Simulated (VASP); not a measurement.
# LuBi2ClO4 (P4/mmm) in VASP: single point with r2SCAN

Aim: the single point of LuBi2ClO4 with r2SCAN.

All numbers are computed with VASP 6.6.1; they aren't measurements. Logs are shortened: lines on timing, memory, paths and dates and some standing lists are left out, and cuts for length are marked.

## Step 1: The cell of the first run

The structure is tetragonal, space group P4/mmm (No. 123). The conventional cell has a = 3.823 Å, b = 3.823 Å, c = 8.856 Å, α = 90.00°, β = 90.00°, γ = 90.00°. Lu (site symmetry 4/mmm) has 8 O at 2.34 Å within 3.1 Å. Bi (site symmetry 4mm) has 4 O at 2.23 Å within 2.9 Å. Within 4.5 Å of Cl (site symmetry 4/mmm) lie 8 Bi at 3.33 Å and 8 O at 3.63 Å and 4 Cl at 3.82 Å and 2 Lu at 4.43 Å. O (site symmetry 2mm) has 2 Bi at 2.23 Å and 2 Lu at 2.34 Å and 5 O at 2.69 to 2.70 Å within 2.9 Å.

## Step 2: Single point, r2SCAN

Contents of POSCAR:

```
LuBi2ClO4
1.0
    3.8232000000      0.0000000000      0.0000000000
    0.0000000000      3.8232000000      0.0000000000
    0.0000000000      0.0000000000      8.8560000000
Lu Bi Cl O
1 2 1 4
Direct
    0.0000000000      0.0000000000      0.0000000000
    0.5000000000      0.5000000000      0.7193000000
    0.5000000000      0.5000000000      0.2807000000
    0.0000000000      0.0000000000      0.5000000000
    0.5000000000      0.0000000000      0.8480000000
    0.0000000000      0.5000000000      0.8480000000
    0.5000000000      0.0000000000      0.1520000000
    0.0000000000      0.5000000000      0.1520000000
```

Contents of INCAR.step1:

```
SYSTEM = LuBi2ClO4
ALGO     = Normal         ! electronic algorithm
EDIFF    = 1E-4           ! SCF threshold, eV
ENCUT    = 520            ! plane-wave cutoff, eV
GGA      = PE             ! functional
ISMEAR   = 0              ! smearing method
LASPH    = .True.         ! aspherical terms in the spheres
LCHARG   = .False.        ! write CHGCAR
LREAL    = .False.        ! projectors in reciprocal space
LUSENCCL = .False.      
LWAVE    = .True.         ! write WAVECAR
NBANDS   = 53             ! bands
NELM     = 80             ! most SCF steps
PREC     = Accurate       ! precision mode
SIGMA    = 0.01           ! smearing width, eV
```

Contents of INCAR.step2:

```
SYSTEM = LuBi2ClO4
ALGO     = Normal         ! electronic algorithm
EDIFF    = 1E-6           ! SCF threshold, eV
ENCUT    = 520            ! plane-wave cutoff, eV
ISIF     = 2              ! what is computed and relaxed
ISMEAR   = 0              ! smearing method
ISTART   = 1            
LASPH    = .True.         ! aspherical terms in the spheres
LCHARG   = .False.        ! write CHGCAR
LMIXTAU  = .True.       
LREAL    = .False.        ! projectors in reciprocal space
LUSENCCL = .False.      
LWAVE    = .False.        ! write WAVECAR
METAGGA  = R2SCAN         ! meta-GGA
NBANDS   = 53             ! bands
NELM     = 80             ! most SCF steps
PREC     = Accurate       ! precision mode
SIGMA    = 0.01           ! smearing width, eV
```

Contents of KPOINTS:

```
k-points
0
Gamma
  6 6 2
  0 0 0
```

Potentials or basis: VASP PAW PBE potentials, release 64 (Lu, Bi_d, Cl, O).

The run is started by

```sh
cat potpaw_PBE.64/Lu/POTCAR potpaw_PBE.64/Bi_d/POTCAR potpaw_PBE.64/Cl/POTCAR potpaw_PBE.64/O/POTCAR > POTCAR
cp INCAR.step1 INCAR
mpirun -np 1 vasp_std > vasp.out
cp INCAR.step2 INCAR
mpirun -np 1 vasp_std > vasp.out
```

OUTCAR:

```text
SYSTEM = LuBi2ClO4
   EDIFF = 1E-6
   ENCUT = 520
   ISIF = 2
   ISMEAR = 0
   ISTART = 1
   LASPH = .True.
   LREAL = .False.
   METAGGA = R2SCAN
   NELM = 80
   PREC = Accurate

 ion  position               nearest neighbor table
   1  0.000  0.000  0.000-   5 2.34   6 2.34   7 2.34   8 2.34   6 2.34   8 2.34   5 2.34   7 2.34
                             2 3.67   3 3.67   2 3.67   3 3.67   2 3.67   3 3.67   2 3.67   3 3.67
   2  0.500  0.500  0.719-   5 2.23   6 2.23   5 2.23   6 2.23   1 3.67   1 3.67   1 3.67   1 3.67
                             3 3.88
   3  0.500  0.500  0.281-   7 2.23   8 2.23   7 2.23   8 2.23   1 3.67   1 3.67   1 3.67   1 3.67
                             2 3.88
   4  0.000  0.000  0.500-
   5  0.500  0.000  0.848-   2 2.23   2 2.23   1 2.34   1 2.34
   6  0.000  0.500  0.848-   2 2.23   2 2.23   1 2.34   1 2.34
   7  0.500  0.000  0.152-   3 2.23   3 2.23   1 2.34   1 2.34
   8  0.000  0.500  0.152-   3 2.23   3 2.23   1 2.34   1 2.34

  LATTYP: Found a simple tetragonal cell.
 ALAT       =     3.8232000000
 C/A-ratio  =     2.3163841808

  Lattice vectors:

 A1 = (   3.8232000000,   0.0000000000,   0.0000000000)
 A2 = (   0.0000000000,   3.8232000000,   0.0000000000)
 A3 = (   0.0000000000,   0.0000000000,   8.8560000000)

Analysis of symmetry for initial positions (statically):
=====================================================================
 Subroutine PRICEL returns:
 Original cell was already a primitive cell.

 Routine SETGRP: Setting up the symmetry group for a
 simple tetragonal supercell.

 Subroutine GETGRP returns: Found 16 space group operations
 (whereof 16 operations were pure point group operations)
 out of a pool of 16 trial point group operations.

The static configuration has the point symmetry D_4h.

Analysis of symmetry for dynamics (positions and initial velocities):
=====================================================================
 Subroutine PRICEL returns:
 Original cell was already a primitive cell.

 Routine SETGRP: Setting up the symmetry group for a
 simple tetragonal supercell.

 Subroutine GETGRP returns: Found 16 space group operations
 (whereof 16 operations were pure point group operations)
 out of a pool of 16 trial point group operations.

The dynamic configuration has the point symmetry D_4h.

 Subroutine INISYM returns: Found 16 space group operations
 (whereof 16 operations are pure point group operations),
 and found     1 'primitive' translations

----------------------------------------------------------------------------------------

[... 107 lines left out ...]
   POTIM  = 0.5000    time-step for ionic-motion
   TEBEG  =    0.0;   TEEND  =   0.0 temperature during run
   PSTRESS=    0.0 pullay stress
   NELECT =      86.0000    total number of electrons
   NUPDOWN=      -1.0000    fix difference up-down
   EMIN   =  10.00;   EMAX   =-10.00  energy-range for DOS
   EFERMI =   0.00;   METHOD = LEGACY
   ISMEAR =     0;   SIGMA  =   0.01  broadening in eV -4-tet -1-fermi 0-gaus
   EFERMI_NEDOS =   21; number of points for ismear=-14 and -15
   IALGO  =     38    algorithm
   IMIX   =      4    mixing-type and parameters
     AMIX     =   0.40;   BMIX     =  1.00
     AMIX_MAG =   1.60;   BMIX_MAG =  1.00
  volume/ion in A,a.u.               =      16.18       109.19
  Fermi-wavevector in a.u.,A,eV,Ry     =   1.428490  2.699454 27.763813  2.040583
  Thomas-Fermi vector in A             =   2.548546
   LORBIT       =      0    0 simple, 1 ext, 2 COOP (PROOUT), +10 PAW based schemes
   METAGGA = R2SCAN    functional components
   LHFCALC =     F    Hartree Fock is set to
   AEXX    =    0.0000 exact exchange contribution
   IVDW    =     0    specifies the selected vdW correction
   LEPSILON=     F    determine dielectric tensor
   LRPA    =     F    only Hartree local field effects (RPA)
 non-spin polarized calculation
 Gauss-broadening in eV      SIGMA  =   0.01
  energy-cutoff  :      520.00
  volume of cell :      129.45
 maximum number of plane-waves:      3504
   NGX = 15   NGY = 15   NGZ = 33

 number of electron      85.9999988 magnetization

 Free energy of the ion-electron system (eV)
  ---------------------------------------------------
  ext. energy  EPLUGINS =         0.00000000
  ---------------------------------------------------
  free energy    TOTEN  =      -202.69829850 eV

  energy without entropy =     -202.69829850  energy(sigma->0) =     -202.69829850

 E-fermi :   4.6229     XC(G=0): -11.3953

 val. band max:        4.4280499996   @ k =   0.5000   0.5000   0.0000
 cond. band min:       6.1194457938   @ k =   0.0000   0.0000   0.0000
 fundamental gap:      1.6913957942
 Fermi energy:         4.6228912251

 k-point     1 :       0.0000    0.0000    0.0000
  band No.  band energies     occupation
      1     -50.7562      2.00000
      2     -21.0022      2.00000
      3     -20.8065      2.00000
      4     -20.8065      2.00000
      5     -18.5088      2.00000
      6     -18.5017      2.00000
[... 1109 lines left out ...]
     52      13.1178      0.00000
     53      13.7159      0.00000

------------------------ aborting loop because EDIFF is reached ----------------------------------------

  FORCE on cell =-STRESS in cart. coord.  units (eV):
  Direction    XX          YY          ZZ          XY          YZ          ZX
  --------------------------------------------------------------------------------------
  -------------------------------------------------------------------------------------
  Total        0.8318995      0.8318995      0.4175179      0.0000000      0.0000000      0.0000000
  in kB       10.2965045     10.2965045      5.1676619      0.0000000      0.0000000      0.0000000
  external PRESSURE =       8.5868903 kB  Pullay stress =       0.0000000 kB

 VOLUME and BASIS-vectors are now :
 -----------------------------------------------------------------------------
  energy-cutoff  :      520.00
  volume of cell :      129.45
      direct lattice vectors                 reciprocal lattice vectors
     3.823200000  0.000000000  0.000000000     0.261560996  0.000000000  0.000000000
     0.000000000  3.823200000  0.000000000     0.000000000  0.261560996  0.000000000
     0.000000000  0.000000000  8.856000000     0.000000000  0.000000000  0.112917796

 POSITION                                       TOTAL-FORCE (eV/Angst)
 -----------------------------------------------------------------------------------
      0.00000      0.00000      0.00000        -0.000000      0.000000      0.000000
      1.91160      1.91160      6.37012        -0.000000     -0.000000      0.296514
      1.91160      1.91160      2.48588         0.000000     -0.000000     -0.296514
      0.00000      0.00000      4.42800        -0.000000      0.000000      0.000000
      1.91160      0.00000      7.50989         0.000000      0.000000     -0.112153
      0.00000      1.91160      7.50989        -0.000000      0.000000     -0.112153
      1.91160      0.00000      1.34611        -0.000000     -0.000000      0.112153
      0.00000      1.91160      1.34611        -0.000000      0.000000      0.112153
 -----------------------------------------------------------------------------------
    total drift:                                0.000000      0.000000      0.000000

  FREE ENERGIE OF THE ION-ELECTRON SYSTEM (eV)
  ---------------------------------------------------
  free  energy   TOTEN  =      -202.6982984994 eV

  energy  without entropy=     -202.6982984994  energy(sigma->0) =     -202.69829850
```

OSZICAR.step1:

```text
N       E                     dE             d eps       ncg     rms          rms(c)
DAV:   1     0.105222259853E+04    0.10522E+04   -0.39811E+04  3202   0.424E+03
DAV:   2     0.162427942347E+03   -0.88979E+03   -0.84559E+03  2546   0.877E+02
DAV:   3    -0.383572560219E+02   -0.20079E+03   -0.19289E+03  2355   0.253E+02
DAV:   4    -0.584288509819E+02   -0.20072E+02   -0.19829E+02  2592   0.804E+01
DAV:   5    -0.594936141853E+02   -0.10648E+01   -0.10626E+01  3640   0.164E+01    0.188E+01
DAV:   6    -0.494717560736E+02    0.10022E+02   -0.33588E+01  3472   0.738E+01    0.714E+00
DAV:   7    -0.500325359979E+02   -0.56078E+00   -0.84348E+00  2872   0.225E+01    0.533E+00
DAV:   8    -0.500319681275E+02    0.56787E-03   -0.26013E+00  3315   0.196E+01    0.251E+00
DAV:   9    -0.498909957269E+02    0.14097E+00   -0.77270E-01  3248   0.109E+01    0.541E-01
DAV:  10    -0.499056021417E+02   -0.14606E-01   -0.14616E-01  2680   0.233E+00    0.212E-01
DAV:  11    -0.499065637542E+02   -0.96161E-03   -0.15925E-02  3632   0.214E+00    0.193E-01
DAV:  12    -0.499065657497E+02   -0.19954E-05   -0.28839E-03  3096   0.819E-01    0.827E-02
DAV:  13    -0.499066868445E+02   -0.12109E-03   -0.12353E-03  2840   0.340E-01    0.270E-02
DAV:  14    -0.499067034243E+02   -0.16580E-04   -0.36440E-04  2000   0.219E-01
   1 F= -.49906703E+02 E0= -.49906703E+02  d E =-.373827E-27
```

It took 4 min on 1 × NVIDIA H100 80GB with 1 thread of AMD EPYC 7R13 (Zen 3), shared host; peak memory 1.4 GiB.

Results:

| Quantity | Value |
| --- | --- |
| Free energy | -202.6983 eV |
| Pressure | 0.9 GPa |
| Largest force | 0.297 eV/Å |
| Band gap on the k mesh | 1.69 eV (least direct gap 1.99 eV) |

Forces in eV/Å, atoms in the order of the input:
```
Lu   0.000  0.000  0.000
Bi   0.000  0.000  0.297
Bi   0.000  0.000 -0.297
Cl   0.000  0.000  0.000
O    0.000  0.000 -0.112
O    0.000  0.000 -0.112
O    0.000  0.000  0.112
O    0.000  0.000  0.112
```

Levels at points of the mesh, in eV from the valence-band top:
```tsv
k point	band 39	band 40	band 41	band 42	band 43	band 44	band 45	band 46	band 47	band 48
(0.00, 0.00, 0.00)	-1.43	-0.79	-0.79	-0.78	-0.30	1.69	4.40	5.94	5.94	6.08
(0.50, 0.00, 0.00)	-1.47	-1.43	-1.34	-0.54	-0.53	3.40	5.29	5.46	5.99	6.20
(0.50, 0.50, 0.00)	-1.82	-1.04	-0.95	-0.79	0.00	4.25	4.25	4.35	5.40	5.40
(0.00, 0.00, 0.50)	-1.41	-0.78	-0.78	-0.78	-0.71	2.26	3.73	5.98	5.98	6.33
(0.50, 0.00, 0.50)	-1.83	-1.46	-1.46	-1.05	-0.23	4.16	5.12	5.50	5.94	5.99
(0.50, 0.50, 0.50)	-2.05	-1.04	-0.95	-0.79	0.00	4.01	4.01	5.55	5.55	5.65
```

Caveat: the PAW data sets were made with another functional, which shifts forces and pressure a little; spin-orbit coupling is left out, which moves the levels of the heavy elements. A k mesh can miss the band edges.
